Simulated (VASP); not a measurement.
# GaSb: electronic free energy of the static lattice less the lowest against volume, fitted and tested on a withheld row

System: GaSb, 1 Ga and 1 Sb in the cell, space group F-43m. From the study “GaSb: structure and properties in VASP”.

Method: optB86b-vdW; plane waves and PAW (Ga_d, Sb) (VASP 6.6.1). Settings shared by all rows: PAW datasets (Ga_d, Sb), PAW release PBE 64, 6×6×6 k-mesh, ENCUT 400 eV, ISMEAR 0, SIGMA 0.05 eV. Spin-orbit coupling is left out, and with elements this heavy it would split and shift bands near the edges, and it can change the kind of a small gap. No search among competing phases was made, and a listed structure need not be the one stable at ambient conditions. All values are for a static lattice at zero temperature.

Each row is one run; the cell is scaled evenly and the fractional positions agree within 0.0002.

Computed values, one withheld:

| volume (Å³/atom) | electronic free energy of the static lattice less the lowest (meV/atom) |
| --- | --- |
| 27.497 | 18.85 |
| 28.082 | ? |
| 28.667 | 2.44 |
| 29.252 | 0.00 |
| 29.837 | 1.19 |
| 30.422 | 5.52 |
| 31.007 | 12.70 |

Choose a law, fit it, and give the withheld electronic free energy of the static lattice less the lowest (volume = 28.082 Å³/atom).

**Law.** Energy against volume follows the Birch–Murnaghan form, which is a polynomial in the Eulerian strain: third order, a cubic in t = (V/29.252)^(−2/3) − 1. In symbols, E = c0 + c1 t + c2 t² + c3 t³, with electronic free energy of the static lattice less the lowest in meV/atom.

**Fit.** Least squares on 6 rows gives c0 = 0.054811, c1 = 41.91, c2 = 9719.07 and c3 = -2672.68.

| volume (Å³/atom) | t | computed | fit | computed − fit |
| --- | --- | --- | --- | --- |
| 27.497 | 0.04211 | 18.85 | 18.854 | -0.004 |
| 28.667 | 0.013559 | 2.44 | 2.403 | 0.037 |
| 29.252 | 0 | 0.00 | 0.055 | -0.055 |
| 29.837 | -0.013114 | 1.19 | 1.183 | 0.007 |
| 30.422 | -0.025807 | 5.52 | 5.492 | 0.028 |
| 31.007 | -0.038099 | 12.70 | 12.713 | -0.013 |

The slope vanishes at t = -0.002154, so the minimum lies at V = 29.252 × (1 + t)^(−3/2) = 29.35 Å³/atom. There B = V d²E/dV² = (4/9)(1 + t)² (d²E/dt²) / V = 47 GPa.

**Prediction.** At volume = 28.082 Å³/atom, t = 0.027586, so the law predicts 8.551 meV/atom. The computed value is 8.63 meV/atom, 0.079 above the prediction. The row lies between fitted rows, so this is an interpolation. The miss is 2.6 times the rms residual of the fit, 0.030.

Wall times in the study that this comes from, which may hold more runs than are used here (VASP, SCF, optB86b-vdW, GaSb, 2 atoms, k-mesh 6×6×6, cutoff 400 eV): 7 runs, 26 to 38 s each, on 2 MPI ranks of AMD EPYC 7R43 (Zen 3), shared host.

[Hosts, paths, dates, database ids (printed as entryN), source tags and the programs' standing remarks are cut or masked in the printed files.]

[A measured line is paired with the nearest computed mode of its activity, which favours agreement.]

[In band tables of VASP the shares of atoms and orbitals are scaled to a sum of 1 inside the atoms' spheres.]
